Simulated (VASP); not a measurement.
# KRb2RhF6 (Fm-3m) in VASP: single point with r2SCAN

Aim: the single point of KRb2RhF6 with r2SCAN.

Everything below comes from runs of VASP 6.6.1. Logs are shortened: lines on timing, memory, paths and dates and some standing lists are left out, and cuts for length are marked.

## Step 1: The cell of the first run

It takes space group Fm-3m (No. 225, cubic). Conventional cell: a = 8.900 Å, b = 8.900 Å, c = 8.900 Å, α = 90.00°, β = 90.00°, γ = 90.00°. K (site symmetry m-3m) has 6 F at 2.46 Å within 3.2 Å. Within 2.6 Å of F (site symmetry 4mm) lie 1 Rh at 1.99 Å and 1 K at 2.46 Å. Rh (site symmetry m-3m) has 6 F at 1.99 Å within 2.6 Å. Rb (site symmetry -43m) has 12 F at 3.16 Å and 4 K at 3.85 Å and 4 Rh at 3.85 Å within 4.2 Å.

## Step 2: Single point, r2SCAN

File POSCAR:

```
KRb2RhF6
1.0
    0.0000000000      4.4501850000      4.4501850000
    4.4501850000      0.0000000000      4.4501850000
    4.4501850000      4.4501850000      0.0000000000
K F Rh Rb
1 6 1 2
Direct
    0.5000000000      0.5000000000      0.5000000000
    0.7760000000      0.2240000000      0.2240000000
    0.2240000000      0.7760000000      0.2240000000
    0.2240000000      0.7760000000      0.7760000000
    0.7760000000      0.2240000000      0.7760000000
    0.2240000000      0.2240000000      0.7760000000
    0.7760000000      0.7760000000      0.2240000000
    0.0000000000      0.0000000000      0.0000000000
    0.2500000000      0.2500000000      0.2500000000
    0.7500000000      0.7500000000      0.7500000000
```

File INCAR.step1:

```
SYSTEM = KRb2RhF6
PREC     = Accurate       ! precision mode
ENCUT    = 770            ! plane-wave cutoff, eV
ISMEAR   = 0              ! smearing method
SIGMA    = 0.0865         ! smearing width, eV
LREAL    = .FALSE.        ! projectors in reciprocal space
LASPH    = .TRUE.         ! aspherical terms in the spheres
NELM     = 120            ! most SCF steps
NBANDS   = 54             ! bands
GGA      = PE             ! functional
ALGO     = Normal         ! electronic algorithm
EDIFF    = 1E-5           ! SCF threshold, eV
LWAVE    = .TRUE.         ! write WAVECAR
LCHARG   = .FALSE.        ! write CHGCAR
GGA_COMPAT= .FALSE.
```

File INCAR.step2:

```
SYSTEM = KRb2RhF6
PREC     = Accurate       ! precision mode
ENCUT    = 770            ! plane-wave cutoff, eV
EDIFF    = 1E-6           ! SCF threshold, eV
ISMEAR   = 0              ! smearing method
SIGMA    = 0.0865         ! smearing width, eV
LREAL    = .FALSE.        ! projectors in reciprocal space
LASPH    = .TRUE.         ! aspherical terms in the spheres
NELM     = 120            ! most SCF steps
ALGO     = Normal         ! electronic algorithm
ISIF     = 2              ! what is computed and relaxed
LWAVE    = .FALSE.        ! write WAVECAR
LCHARG   = .FALSE.        ! write CHGCAR
METAGGA  = R2SCAN         ! meta-GGA
LMIXTAU  = .TRUE.       
NBANDS   = 54             ! bands
ISTART   = 1            
GGA_COMPAT= .FALSE.
```

File KPOINTS:

```
regular mesh
0
G
  5 5 5
  0 0 0
```

Potentials or basis: VASP PAW PBE potentials, release 64 (K_sv, F, Rh_sv_GW, Rb_sv).

Command:

```bash
$ cat potpaw_PBE.64/K_sv/POTCAR potpaw_PBE.64/F/POTCAR potpaw_PBE.64/Rh_sv_GW/POTCAR potpaw_PBE.64/Rb_sv/POTCAR > POTCAR
$ cp INCAR.step1 INCAR
$ mpirun -np 1 vasp_std > vasp.out
$ cp INCAR.step2 INCAR
$ mpirun -np 1 vasp_std > vasp.out
```

OUTCAR:

```text
SYSTEM = KRb2RhF6
   PREC = Accurate
   ENCUT = 770
   EDIFF = 1E-6
   ISMEAR = 0
   LREAL = .FALSE.
   LASPH = .TRUE.
   NELM = 120
   ISIF = 2
   METAGGA = R2SCAN
   ISTART = 1

 ion  position               nearest neighbor table
   1  0.500  0.500  0.500-   2 2.46   3 2.46   4 2.46   5 2.46   6 2.46   7 2.46   9 3.85   9 3.85
                             9 3.85  10 3.85  10 3.85  10 3.85  10 3.85   9 3.85
   2  0.776  0.224  0.224-   8 1.99   1 2.46  10 3.16  10 3.16   9 3.16   9 3.16
   3  0.224  0.776  0.224-   8 1.99   1 2.46  10 3.16  10 3.16   9 3.16   9 3.16
   4  0.224  0.776  0.776-   8 1.99   1 2.46  10 3.16  10 3.16   9 3.16   9 3.16
   5  0.776  0.224  0.776-   8 1.99   1 2.46  10 3.16  10 3.16   9 3.16   9 3.16
   6  0.224  0.224  0.776-   8 1.99   1 2.46  10 3.16  10 3.16   9 3.16   9 3.16
   7  0.776  0.776  0.224-   8 1.99   1 2.46  10 3.16  10 3.16   9 3.16   9 3.16
   8  0.000  0.000  0.000-   2 1.99   3 1.99   4 1.99   5 1.99   6 1.99   7 1.99  10 3.85  10 3.85
                            10 3.85   9 3.85   9 3.85   9 3.85  10 3.85   9 3.85
   9  0.250  0.250  0.250-   2 3.16   5 3.16   7 3.16   3 3.16   4 3.16   7 3.16   4 3.16   5 3.16
                             6 3.16   2 3.16   3 3.16   6 3.16   8 3.85   8 3.85   8 3.85   1 3.85
  10  0.750  0.750  0.750-   4 3.16   5 3.16   7 3.16   2 3.16   3 3.16   7 3.16   2 3.16   5 3.16
                             6 3.16   3 3.16   4 3.16   6 3.16   1 3.85   8 3.85   8 3.85   1 3.85

  LATTYP: Found a face centered cubic cell.
 ALAT       =     8.9003700000

  Lattice vectors:

 A1 = (   0.0000000000,   4.4501850000,   4.4501850000)
 A2 = (   4.4501850000,   0.0000000000,   4.4501850000)
 A3 = (   4.4501850000,   4.4501850000,   0.0000000000)

Analysis of symmetry for initial positions (statically):
=====================================================================
 Subroutine PRICEL returns:
 Original cell was already a primitive cell.

 Routine SETGRP: Setting up the symmetry group for a
 face centered cubic supercell.

 Subroutine GETGRP returns: Found 48 space group operations
 (whereof 48 operations were pure point group operations)
 out of a pool of 48 trial point group operations.

The static configuration has the point symmetry O_h .

Analysis of symmetry for dynamics (positions and initial velocities):
=====================================================================
 Subroutine PRICEL returns:
 Original cell was already a primitive cell.

 Routine SETGRP: Setting up the symmetry group for a
 face centered cubic supercell.

 Subroutine GETGRP returns: Found 48 space group operations
 (whereof 48 operations were pure point group operations)
 out of a pool of 48 trial point group operations.

The dynamic configuration has the point symmetry O_h .

 Subroutine INISYM returns: Found 48 space group operations
[... 113 lines left out ...]
   ISMEAR =     0;   SIGMA  =   0.09  broadening in eV -4-tet -1-fermi 0-gaus
   EFERMI_NEDOS =   21; number of points for ismear=-14 and -15
   IALGO  =     38    algorithm
   IMIX   =      4    mixing-type and parameters
     AMIX     =   0.40;   BMIX     =  1.00
     AMIX_MAG =   1.60;   BMIX_MAG =  1.00
  volume/ion in A,a.u.               =      17.63       118.95
  Fermi-wavevector in a.u.,A,eV,Ry     =   1.288802  2.435483 22.599426  1.661011
  Thomas-Fermi vector in A             =   2.420734
   LORBIT       =      0    0 simple, 1 ext, 2 COOP (PROOUT), +10 PAW based schemes
   METAGGA = R2SCAN    functional components
   LHFCALC =     F    Hartree Fock is set to
   AEXX    =    0.0000 exact exchange contribution
   IVDW    =     0    specifies the selected vdW correction
   LEPSILON=     F    determine dielectric tensor
   LRPA    =     F    only Hartree local field effects (RPA)
 non-spin polarized calculation
 Gauss-broadening in eV      SIGMA  =   0.09
  energy-cutoff  :      770.00
  volume of cell :      176.26
 maximum number of plane-waves:      8609
 NGX is ok and might be reduce to    60
   NGX = 29   NGY = 29   NGZ = 29

 number of electron      85.9999995 magnetization

 Free energy of the ion-electron system (eV)
  ---------------------------------------------------
  ext. energy  EPLUGINS =         0.00000000
  ---------------------------------------------------
  free energy    TOTEN  =      -102.06129449 eV

  energy without entropy =     -102.06129449  energy(sigma->0) =     -102.06129449

 E-fermi :   0.4776     XC(G=0):  -9.4057

 val. band max:       -0.0504653007   @ k =   0.4000   0.4000   0.0000
 cond. band min:       2.7309080237   @ k =  -0.4000   0.4000   0.0000
 fundamental gap:      2.7813733244
 Fermi energy:         0.4775966204

 k-point     1 :       0.0000    0.0000    0.0000
  band No.  band energies     occupation
      1     -80.4508      2.00000
      2     -47.5196      2.00000
      3     -47.5196      2.00000
      4     -47.5195      2.00000
      5     -29.0110      2.00000
      6     -26.3026      2.00000
[... 559 lines left out ...]
     53       8.9950      0.00000
     54       9.3193      0.00000

------------------------ aborting loop because EDIFF is reached ----------------------------------------

  FORCE on cell =-STRESS in cart. coord.  units (eV):
  Direction    XX          YY          ZZ          XY          YZ          ZX
  --------------------------------------------------------------------------------------
  -------------------------------------------------------------------------------------
  Total       -0.7242631     -0.7242631     -0.7242631      0.0000000      0.0000000     -0.0000000
  in kB       -6.5832862     -6.5832862     -6.5832862      0.0000000      0.0000000     -0.0000000
  external PRESSURE =      -6.5832862 kB  Pullay stress =       0.0000000 kB

 VOLUME and BASIS-vectors are now :
 -----------------------------------------------------------------------------
  energy-cutoff  :      770.00
  volume of cell :      176.26
      direct lattice vectors                 reciprocal lattice vectors
     0.000000000  4.450185000  4.450185000    -0.112354880  0.112354880  0.112354880
     4.450185000  0.000000000  4.450185000     0.112354880 -0.112354880  0.112354880
     4.450185000  4.450185000  0.000000000     0.112354880  0.112354880 -0.112354880

 POSITION                                       TOTAL-FORCE (eV/Angst)
 -----------------------------------------------------------------------------------
      4.45019      4.45019      4.45019        -0.000000     -0.000000      0.000000
      1.99368      4.45019      4.45019        -0.299814     -0.000000      0.000000
      4.45019      1.99368      4.45019        -0.000000     -0.299814      0.000000
      6.90669      4.45019      4.45019         0.299814     -0.000000      0.000000
      4.45019      6.90669      4.45019        -0.000000      0.299814      0.000000
      4.45019      4.45019      1.99368        -0.000000     -0.000000     -0.299814
      4.45019      4.45019      6.90669        -0.000000     -0.000000      0.299814
      0.00000      0.00000      0.00000        -0.000000     -0.000000      0.000000
      2.22509      2.22509      2.22509        -0.000000     -0.000000      0.000000
      6.67528      6.67528      6.67528         0.000000      0.000000      0.000000
 -----------------------------------------------------------------------------------
    total drift:                                0.000000      0.000000      0.000000

  FREE ENERGIE OF THE ION-ELECTRON SYSTEM (eV)
  ---------------------------------------------------
  free  energy   TOTEN  =      -102.0612944879 eV

  energy  without entropy=     -102.0612944879  energy(sigma->0) =     -102.06129449
```

Wall time 8.7 min (1 thread of Intel Xeon 6975P-C (Granite Rapids), shared host); peak memory 0.67 GiB.

What came out:

- Free energy: -102.0613 eV
- Pressure: -0.7 GPa
- Largest force: 0.300 eV/Å
- Band gap on the k mesh: 2.78 eV

Forces in eV/Å, atoms in the order of the input:
```
K    0.000  0.000  0.000
F   -0.300  0.000  0.000
F    0.000 -0.300  0.000
F    0.300  0.000  0.000
F    0.000  0.300  0.000
F    0.000  0.000 -0.300
F    0.000  0.000  0.300
Rh   0.000  0.000  0.000
Rb   0.000  0.000  0.000
Rb   0.000  0.000  0.000
```

Levels at points of the mesh, in eV from the valence-band top:
```csv
k point,band 41,band 42,band 43,band 44,band 45,band 46
"(0.00, 0.00, 0.00)",-0.11,-0.11,-0.11,2.86,2.86,4.69
```

Caveat: the PAW data sets were made with another functional, which shifts forces and pressure a little; an odd mesh through Γ misses points on the zone boundary, where band edges can lie. r2SCAN opens gaps a little over a GGA but as a rule still falls short of measured ones.
